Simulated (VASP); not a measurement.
Input of a VASP 6.6.1 run:

INCAR

```
SYSTEM = Mg3Fe
ALGO = Normal
EDIFF = 1E-6
ENCUT = 500
GGA = PS
ISIF = 2
ISMEAR = 0
ISPIN = 2
IVDW = 11
LASPH = .TRUE.
LCHARG = .TRUE.
LDAU = .TRUE.
LDAUJ = 0 0
LDAUL = 2 -1
LDAUPRINT = 1
LDAUTYPE = 2
LDAUU = 1 0
LELF = .TRUE.
LMAXMIX = 4
LORBIT = 11
LREAL = .FALSE.
LWAVE = .FALSE.
MAGMOM = 1.23 0 0 0
NELM = 120
NUPDOWN = 0
PREC = Accurate
SIGMA = 0.05
```

Mg3Fe.cif

```cif
data_Mg3Fe
_cell_length_a 2.93339100
_cell_length_b 4.66956800
_cell_length_c 5.14882200
_cell_angle_alpha 90.00000000
_cell_angle_beta 90.00000000
_cell_angle_gamma 90.00000000
_space_group_name_H-M_alt 'Pmm2'
_space_group_name_Hall 'P 2 -2'
_space_group_IT_number 25
loop_
_space_group_symop_operation_xyz
'x,y,z'
'-x,-y,z'
'-x,y,z'
'x,-y,z'
loop_
_atom_site_label
_atom_site_type_symbol
_atom_site_symmetry_multiplicity
_atom_site_Wyckoff_symbol
_atom_site_fract_x
_atom_site_fract_y
_atom_site_fract_z
_atom_site_occupancy
Fe1 Fe 1 a 0.0000000000 0.0000000000 0.1588130000 1
Mg1 Mg 1 b 0.0000000000 0.5000000000 0.8578410000 1
Mg2 Mg 1 d 0.5000000000 0.5000000000 0.3201740000 1
Mg3 Mg 1 c 0.5000000000 0.0000000000 0.6631730000 1
```

KPOINTS

```
k-points
0
G
  9 6 5
  0 0 0
```

POSCAR

```
Fe Mg
 1.0000000000000000
     2.9333909999999999    0.0000000000000000    0.0000000000000000
     0.0000000000000000    4.6695679999999999    0.0000000000000000
     0.0000000000000000    0.0000000000000000    5.1488220000000000
 Fe  Mg 
   1   3
Cartesian
  0.0000000000000000  0.0000000000000000  0.8176998682860001
  0.0000000000000000  2.3347840000000000  4.4168706133019997
  1.4666954999999999  2.3347840000000000  1.6485189350280001
  1.4666954999999999  0.0000000000000000  3.4145597322060000
```

Potentials or basis: VASP PAW PBE potentials, release 64 (Fe, Mg).

Run with:

```bash
$ ase convert -i cif -o vasp Mg3Fe.cif POSCAR
$ cat potpaw_PBE.64/Fe/POTCAR potpaw_PBE.64/Mg/POTCAR > POTCAR
$ mpirun -np 1 vasp_std > vasp.out
```

**Question.** Estimate the dispersion energy per atom.

**Answer.** -0.194 eV.

**Question.** Estimate the largest force.

**Answer.** 0.049 eV/Å.

**Question.** What does it give for the pressure?

**Answer.** -2.9 GPa.

Eigenvalues of the final occupation matrices:
| site | spin | trace | eigenvalues |
| --- | --- | --- | --- |
| site 1 d | 1 | 3.44 | 0.39 0.67 0.72 0.83 0.83 |
| site 1 d | 2 | 2.86 | 0.32 0.34 0.68 0.72 0.81 |

Caveat: the moment is held away from its start; the PAW data sets were made with another functional, which shifts forces and pressure a little; the total moment is fixed, so each spin has its own Fermi level; the U is typed as a test and isn't derived for this compound. The state reached can hang on the start; a lower one may exist.

Time and hardware: the VASP run behind this (4 atoms in its input) took 3 min of wall time on one MPI rank of Intel Xeon Platinum 8375C (Ice Lake). The host was shared with other jobs, which can slow a run.
